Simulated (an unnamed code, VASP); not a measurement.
# NaAsF6 (R-3): VASP beside the unnamed code, part 2 of 2

Aim: how closely do two programs agree when they are given the same cell, functional and k mesh? The cell is taken from a series of runs on this material, whose earlier steps may have relaxed, scaled, displaced or heated it; both programs get it as it stands.

VASP 6.6.1 and the unnamed code.

So far. Step 2 (VASP: single point, PBE0): The run ends at a pressure of -1.72 GPa, with forces up to 0.31 eV/Å.

## 3. The unnamed code: single point, PBE0

Level of this step: the unnamed code beside VASP: Kohn-Sham DFT, plane waves, PBE0 (unnamed code).

The unnamed code runs on its default PAW (the set named soft_2) files.

The same cell, functional and mesh now go to the unnamed code.

input.yaml reads:

```yaml
crystal:
  lattice:
    - [2.690220572654, 1.553199570134, 4.728871930547]
    - [-2.690220572654, 1.553199570134, 4.728871930547]
    - [0.0, -3.106399145269, 4.728871928905]
  atoms:
    - { symbol: Na, position: [0.5, 0.5, 0.5] }
    - { symbol: As, position: [0.0, 0.0, 0.0] }
    - { symbol: F, position: [0.209252, 0.895778, 0.681245] }
    - { symbol: F, position: [0.895778, 0.681245, 0.209252] }
    - { symbol: F, position: [0.681245, 0.209252, 0.895778] }
    - { symbol: F, position: [0.790748, 0.104222, 0.318755] }
    - { symbol: F, position: [0.104222, 0.318755, 0.790748] }
    - { symbol: F, position: [0.318755, 0.790748, 0.104222] }
basis:
  ecutwfc: 420.0
  ecutrho_ratio: 4
  xc_grid: 2
  fft_grid_basis: typed
  precision: f64
kpoints:
  mp_grid: { grid: [2, 2, 2] }
  band_path: { path: [VBM, CBM], npoints: 1 }
hamiltonian:
  xc: pbe0
  pseudopotentials: { kind: paw }
scf:
  max_iter: 100
  occupations: { method: fixed }
output:
  forces: true
checkpoint:
  write: "../host.hyb2.run"
  compress: false
  write_wavefunctions: true
  write_every: 100000
```

The run is started by

```console
dft run input.yaml --threads 32 --pin off --max-ram 131891MiB --backend cuda --events-out ev --progress --plain --runs-dir out
```

Numbers of over 12 decimals in the logs are rounded to 6 here.

The log of the run:

```text
Engine: dft, aarch64-unknown-linux-gnu
Pseudopotentials: kind: paw
Pseudopotential: Na, paw, valence charge 9, recommended cutoff 420 eV (normal), Na.paw
Pseudopotential: As, paw, valence charge 15, recommended cutoff 420 eV (normal), As.paw
Pseudopotential: F, paw, valence charge 7, recommended cutoff 420 eV (normal), F.paw
Functional definition: PBE0
  parameter a = 0.25
  parameter kappa = 0.804
  parameter beta = 0.066725
  exchange = (1 - a)*pbe_x(kappa = kappa, mu = beta*pi^2/3) + a*exact_x
  correlation = pbe_c(beta = beta)
davidson cushion auto → on  (no smearing: the cushion is to keep the highest requested band from converging to the state above it; pin scf.eigensolver.cushion to override)
device memory: the entry about to start is reckoned to put 2.9 GiB on a device that reports 183.5 GiB free
GPU FFT provider: cuFFT
GPU libraries: cuBLAS 13.8.1, cuFFT 12.4.0, cuSOLVER 12.3.2
Crystal: 8 atoms, lattice volume = 118.556 Å³
Basis set: ecut = 420 eV, 2295 PW (Γ), exchange–correlation on 80×80×80 points (8 copies of the dense FFT grid, shifted against one another)
Bands: 41, of which v1, the nominal top of the filled ones, is band 33 counted from 1 (32 counted from 0)
Symmetry: 6 space group operations
Space group: R-3 (ITA 148), of the structure as read, at distance tolerance 4.9e-5 Å
k-points: 4 of 8
Non-local potential: Na, projectors of the file, l = 0: 3, l = 1: 2, l = 2: 1
Non-local potential: As, projectors of the file, l = 0: 2, l = 1: 2, l = 2: 3, l = 3: 1
Non-local potential: F, projectors of the file, l = 0: 2, l = 1: 2, l = 2: 1
PAW form: soft (Blöchl's): semilocal exchange-correlation on the pseudo side does not see the compensation charge
PAW frozen core: Na, regenerated for the run's functional, and the local potential with it (the file was generated under x = pbe(κ = 0.804, μ = 0.219515), c = pbe(β = 0.066725))
PAW frozen core: As, regenerated for the run's functional, and the local potential with it (the file was generated under x = pbe(κ = 0.804, μ = 0.219515), c = pbe(β = 0.066725))
PAW frozen core: F, regenerated for the run's functional, and the local potential with it (the file was generated under x = pbe(κ = 0.804, μ = 0.219515), c = pbe(β = 0.066725))
PAW one-centre angular grid: Na, 110 points (default); XC on 64 Gauss nodes
PAW one-centre angular grid: As, 590 points (default); XC on 64 Gauss nodes
PAW one-centre angular grid: F, 110 points (default); XC on 64 Gauss nodes
Initial density: superposition of atomic densities (neutral atoms: chi_scale 0, normalization atom), corrected by the library's trained network
Initial wavefunctions: pseudopotential atomic-orbital guess
GPU buffer pool allocated for 64000 grid points (all kernels)
GPU transforms: local potential and band sums: pruned to the plane-wave sphere, on 40×40×40
Functional: x = pbe(κ = 0.804, μ = 0.219515), c = pbe(β = 0.066725), warm-up for x = 0.75 pbe(κ = 0.804, μ = 0.219515) + 0.25 exact, c = pbe(β = 0.066725)
SCF iter   1: F=—  HF=-11195.046676 eV  |Δ(HF+E_count)|=         —  Δρ=1.11e-3  dr2=6.79e-4  Hψ=1141
preconditioner: auto → none  [insulator: Δε(μ)=5.599 eV  Ē_g=19.825 eV  n_scr=26 (ndim 8)  ℏωp=25.1 eV  f_vac=0.330]
SCF iter   2: F=-11195.047981 eV  HF=-11195.047799 eV  |Δ(HF+E_count)|=   1.12e-3  Δρ=6.57e-4  dr2=2.22e-4  Hψ=585
SCF 1 stopped early in 2 iterations: F = -11195.047981 eV  dr2 = 2.22e-4
  greatest PAW one-centre occupation: 1.000 electrons in one spin orbital (limit 2), on the As atom at site 1 (counted from 0), in its partial waves of l = 2
device memory: the entry about to start is reckoned to put 3.5 GiB on a device that reports 183.5 GiB free
GPU FFT provider: cuFFT
GPU libraries: cuBLAS 13.8.1, cuFFT 12.4.0, cuSOLVER 12.3.2
Initial density: handed on by an earlier stage of this run
Initial wavefunctions: those handed on with the density
GPU buffer pool allocated for 64000 grid points (all kernels)
GPU transforms: local potential and band sums: pruned to the plane-wave sphere, on 40×40×40
Functional: x = 0.75 pbe(κ = 0.804, μ = 0.219515) + 0.25 exact, c = pbe(β = 0.066725)
Exchange kernel: α = 0.2500, full range, Wigner–Seitz truncation, v(0) = 3345.2551 eV·Å³, q-mesh 2×2×2, nearest image of the exchange supercell L = 10.76 Å, pair-density grid 24×24×24, without the augmentation charges, whose exchange is taken in its separable form by FFT convolution over the k-point mesh (sized by the pseudopotential files, 30×30×36 at the most), smooth part of the exact exchange by density-matrix co
Frozen-core exchange: fock
SCF iter   1: F=—  HF=-11196.073806 eV  |Δ(HF+E_count)|=         —  Δρ=8.93e-3  dr2=7.69e-2  Hψ=757
preconditioner: auto → none  [insulator: Δε(μ)=8.907 eV  Ē_g=23.688 eV  n_scr=26 (ndim 8)  ℏωp=25.1 eV  f_vac=0.330]
SCF iter   2: F=—  HF=-11196.046929 eV  |Δ(HF+E_count)|=   2.69e-2  Δρ=4.71e-3  dr2=9.58e-3  Hψ=628
SCF iter   3: F=—  HF=-11196.070030 eV  |Δ(HF+E_count)|=   2.31e-2  Δρ=2.41e-3  dr2=4.23e-3  Hψ=505
iter 4 solved again at ethr=2.79e-7 eV; its pass at ethr=3.37e-6 eV (dr2=1.84e-4 eV) is discarded
SCF iter   4: F=—  HF=-11196.068534 eV  |Δ(HF+E_count)|=   1.50e-3  Δρ=6.39e-4  dr2=2.71e-4  Hψ=764
SCF iter   5: F=—  HF=-11196.068958 eV  |Δ(HF+E_count)|=   4.23e-4  Δρ=3.10e-4  dr2=8.96e-5  Hψ=413
[...]
SCF iter   2: F=—  HF=-11196.069941 eV  |Δ(HF+E_count)|=   3.17e-6  Δρ=4.41e-5  dr2=1.78e-6  Hψ=589
SCF iter   3: F=—  HF=-11196.069940 eV  |Δ(HF+E_count)|=   6.09e-7  Δρ=1.05e-5  dr2=4.27e-8  Hψ=435
SCF iter   4: F=-11196.069940 eV  HF=-11196.069940 eV  |Δ(HF+E_count)|=   1.76e-7  Δρ=4.52e-6  dr2=9.51e-9  Hψ=558
SCF 3 converged in 4 iterations: F = -11196.069940 eV  dr2 = 9.51e-9
  Residual-converged pass: ⟨swp⟩=3.0  Hψ=389  notcnv=0  max |occ|·‖R‖ = 8.8e-7 eV (tolerance 8.9e-7 eV)  dr2=9.55e-9  dr2_onsite=2.52e-9  max |Δocc| = 0.0e0
hybrid outer 2: dexx = +2.087e-6 eV, tail = 1.05e-7 eV, Δε = 4.18e-3 eV (about 1.64e-4 eV left of the loop's levels), ΔF = 1.25e-2 eV/Å (tail 2.07e-3)
GPU FFT provider: cuFFT
GPU libraries: cuBLAS 13.8.1, cuFFT 12.4.0, cuSOLVER 12.3.2
GPU buffer pool allocated for 64000 grid points (all kernels)
GPU transforms: local potential and band sums: pruned to the plane-wave sphere, on 40×40×40
Exchange kernel: α = 0.2500, full range, Wigner–Seitz truncation, v(0) = 3345.2551 eV·Å³, q-mesh 2×2×2, nearest image of the exchange supercell L = 10.76 Å, pair-density grid 24×24×24, without the augmentation charges, whose exchange is taken in its separable form by FFT convolution over the k-point mesh (sized by the pseudopotential files, 30×30×36 at the most), smooth part of the exact exchange by density-matrix co
Frozen-core exchange: fock
SCF iter   1: F=—  HF=-11196.069941 eV  |Δ(HF+E_count)|=         —  Δρ=5.84e-6  dr2=1.56e-8  Hψ=373
preconditioner: auto → none  [insulator: Δε(μ)=8.830 eV  Ē_g=23.602 eV  n_scr=26 (ndim 8)  ℏωp=25.1 eV  f_vac=0.342]
SCF iter   2: F=-11196.069941 eV  HF=-11196.069941 eV  |Δ(HF+E_count)|=   5.35e-9  Δρ=2.56e-6  dr2=1.38e-9  Hψ=491
SCF 4 converged in 2 iterations: F = -11196.069941 eV  dr2 = 1.38e-9
  Residual-converged pass: ⟨swp⟩=3.0  Hψ=366  notcnv=0  max |occ|·‖R‖ = 1.2e-6 eV (tolerance 1.2e-6 eV)  dr2=1.38e-9  dr2_onsite=5.10e-10  max |Δocc| = 0.0e0
hybrid outer 3: dexx = +1.080e-9 eV, tail = 3.83e-9 eV, Δε = 1.54e-4 eV (about 5.28e-5 eV left of the loop's levels), ΔF = 3.66e-4 eV/Å (tail 2.84e-4)
device memory: the entry about to start is reckoned to put 1.1 GiB on a device that reports 183.5 GiB free
NSCF: frozen V_eff on 40 k-points, pencils in batches of 32, up to order 184
device memory: the entry about to start is reckoned to put 1.1 GiB on a device that reports 183.5 GiB free
NSCF: frozen V_eff on 40 k-points, pencils in batches of 32, up to order 184
device memory: the entry about to start is reckoned to put 1.1 GiB on a device that reports 183.5 GiB free
NSCF: frozen V_eff on 40 k-points, pencils in batches of 32, up to order 184
device memory: the entry about to start is reckoned to put 1.1 GiB on a device that reports 183.5 GiB free
NSCF: frozen V_eff on 40 k-points, pencils in batches of 32, up to order 184
device memory: the entry about to start is reckoned to put 1.1 GiB on a device that reports 183.5 GiB free
NSCF: frozen V_eff on 25 k-points, pencils in batches of 32, up to order 184
device memory: the entry about to start is reckoned to put 0.9 GiB on a device that reports 183.5 GiB free
NSCF: frozen V_eff on 10 k-points
device memory: the entry about to start is reckoned to put 0.9 GiB on a device that reports 183.5 GiB free
NSCF: frozen V_eff on 18 k-points
device memory: the entry about to start is reckoned to put 0.9 GiB on a device that reports 183.5 GiB free
NSCF: frozen V_eff on 10 k-points
device memory: the entry about to start is reckoned to put 0.8 GiB on a device that reports 183.5 GiB free
NSCF: frozen V_eff on 3 k-points
device memory: the entry about to start is reckoned to put 0.8 GiB on a device that reports 183.5 GiB free
NSCF: frozen V_eff on 2 k-points
hybrid SCF converged: 3 outer / 12 inner (+2 warm-up), last move |dexx| = 1.08e-9 eV, tail = 3.83e-9 eV
Stability not checked: this state was not tested for a lower state beside it, because the functional holds exact exchange (a hybrid, or Hartree-Fock), whose exchange loop this test does not read (fock_operator; see scf.lower_state_search)
Free energy (F): -11196.069941 eV
Frozen-core exchange: fock
Harris-Foulkes:  -11196.069941 eV  (|F-HF|=2.84e-10)
Internal energy: -11196.069941 eV  (E = F + TS)
E sigma→0 (E₀):  -11196.069941 eV
Fermi energy:    -3.336299 eV
--- Per-component energies (eV) ---
  E_band       = -1147.338768
  E_kinetic    = 1473.172687
  E_local      = -8507.680833  (includes V_loc(G=0)·N_el)
  E_nonlocal   = -113.513655
  E_hartree    = 3585.858905
  E_xc         = -457.701000
  E_vxc        = -570.035272  (∫ρ·V_xc dr)
  E_exx        = -292.066091  (= α·E_x^exact, valence–valence)
  E_paw        = -3157.826169  (= ΣΔE_a)
  E_vpaw       = -16.878997  (= ΣTr[D̂ρ^β])
  E_aug_tail   = 0.012314  (compensation charges beyond the density's cutoff)
  E_ewald      = -3725.332894
  E_core_change = -0.993206  (= ΣΔE_core)
  E_smearing   = -0.000000  (= −TS)
  E_closure    = 0.000001  (closes the sum)
  Σ components = -11196.069941   (vs F -11196.069941, Δ=1.82e-12)
--- Forces (eV/Å), atoms counted from 1 ---
  atom   1  Na     0.00000000     0.00000000    -0.00000000
  atom   2  As     0.00000000     0.00000000     0.00000000
  atom   3  F     -0.25632822    -0.36325177     0.30959968
  atom   4  F     -0.18642115     0.40361264     0.30959968
  atom   5  F      0.44274937    -0.04036087     0.30959968
  atom   6  F      0.25632822     0.36325177    -0.30959968
  [... 2 more lines of this table ...]
  max |Σ_I F_I| component: 1.11e-16 eV/Å
--- Band table (eV) ---
  k-point 0: bands = ["-52.8600", "-40.7887", "-40.7887", "-40.5878", "-40.5878", "-40.5862", "-27.0123", "-25.4726", "-25.4543", "-25.4543", "-24.6510", "-24.6510", "-23.0125", "-23.0125", "-23.0055"
  k-point 1: bands = ["-52.8600", "-40.7887", "-40.7887", "-40.5878", "-40.5878", "-40.5862", "-26.9744", "-25.4971", "-25.4433", "-25.4262", "-24.7122", "-24.6940", "-23.0308", "-22.9886", "-22.9832"
  k-point 2: bands = ["-52.8600", "-40.7887", "-40.7887", "-40.5878", "-40.5878", "-40.5862", "-26.9494", "-25.5066", "-25.4843", "-25.4799", "-24.6729", "-24.6363", "-23.0113", "-23.0097", "-23.0052"
  k-point 3: bands = ["-52.8600", "-40.7887", "-40.7887", "-40.5878", "-40.5878", "-40.5862", "-26.9852", "-25.5014", "-25.4298", "-25.4298", "-24.6976", "-24.6976", "-23.0259", "-22.9893", "-22.9893"
  guard bands above this table: 4 of the run's 41 bands. The solve was not asked for them (output.publish_guard_bands: true or output.eigenvalues: true publishes all)
```

It took 28 s on 1 × NVIDIA GB200 with 32 threads of Arm Neoverse V2, shared host.

The column dr2 measures how far the density is from self-consistency, as an energy; F and HF (Harris–Foulkes) agree once it is small.

## 4. Side by side

Known differences besides the potentials themselves: exact exchange at q = 0 is treated differently, which shows on coarse meshes; VASP keeps PBE cores, the unnamed code makes them for the functional; fixed occupations in the unnamed code, narrow Gaussian smearing in VASP; the data sets hold 66 valence electrons in the unnamed code (on its default PAW (the set named soft_2) files) and 54 in VASP; the cutoff is 420 eV in the unnamed code and 520 eV in VASP; VASP takes a coarser grid for exact exchange (PRECFOCK = Fast). Total energies have different zeros and are not compared.

The two programs side by side:

| quantity | unnamed code | VASP | difference |
| --- | --- | --- | --- |
| gap on the k mesh (eV) | 8.830 | 8.785 | +0.045 |

Forces (eV/Å; atoms numbered as in POSCAR):

| atom | unnamed code x, y, z | VASP x, y, z |
| --- | --- | --- |
| Na1 | 0.000, 0.000, 0.000 | 0.000, 0.000, 0.000 |
| As2 | 0.000, 0.000, 0.000 | 0.000, 0.000, 0.000 |
| F3 | -0.256, -0.363, 0.310 | -0.145, -0.213, 0.178 |
| F4 | -0.186, 0.404, 0.310 | -0.112, 0.232, 0.178 |
| F5 | 0.443, -0.040, 0.310 | 0.257, -0.019, 0.178 |
| F6 | 0.256, 0.363, -0.310 | 0.145, 0.213, -0.178 |
| F7 | 0.186, -0.404, -0.310 | 0.112, -0.232, -0.178 |
| F8 | -0.443, 0.040, -0.310 | -0.257, 0.019, -0.178 |

The forces differ by 115 meV/Å r.m.s., which is 73.2 % of the r.m.s. force of 0.156 eV/Å (both taken over all components). A gap on the mesh is an upper bound, since the band edges may lie between its points.

## 5. Summary of results

```yaml
r_m_s_force_difference_single_point_pbe0: 115 meV/Å
difference_in_gap_on_the_k_mesh_single_point_pbe0: 0.045 eV
```

The r.m.s. force difference is 115 meV/Å (single point, PBE0), beyond the 12 meV/Å picked in this series as the mark of a large difference. The data sets hold unlike numbers of valence electrons (66 in the unnamed code and 54 in VASP), so part of the differences may come from the potentials. What causes the difference of the single point, PBE0 pair stays open here. How closely two codes agree says nothing of how well the functional describes the real material.

[Lines on the potential files, build, host, timing and source positions are cut from VASP's logs without a mark.]

[Logs are printed without paths, hosts, clocks, repeated set-up lines and the standing remarks that a program may print on its own settings, such as how far it seeks lower states.]

[Hosts, paths, dates, database ids (printed as entryN), source tags and the programs' standing remarks are cut or masked in the printed files.]

[VASP runs that did not converge can be left out without a line of their own.]
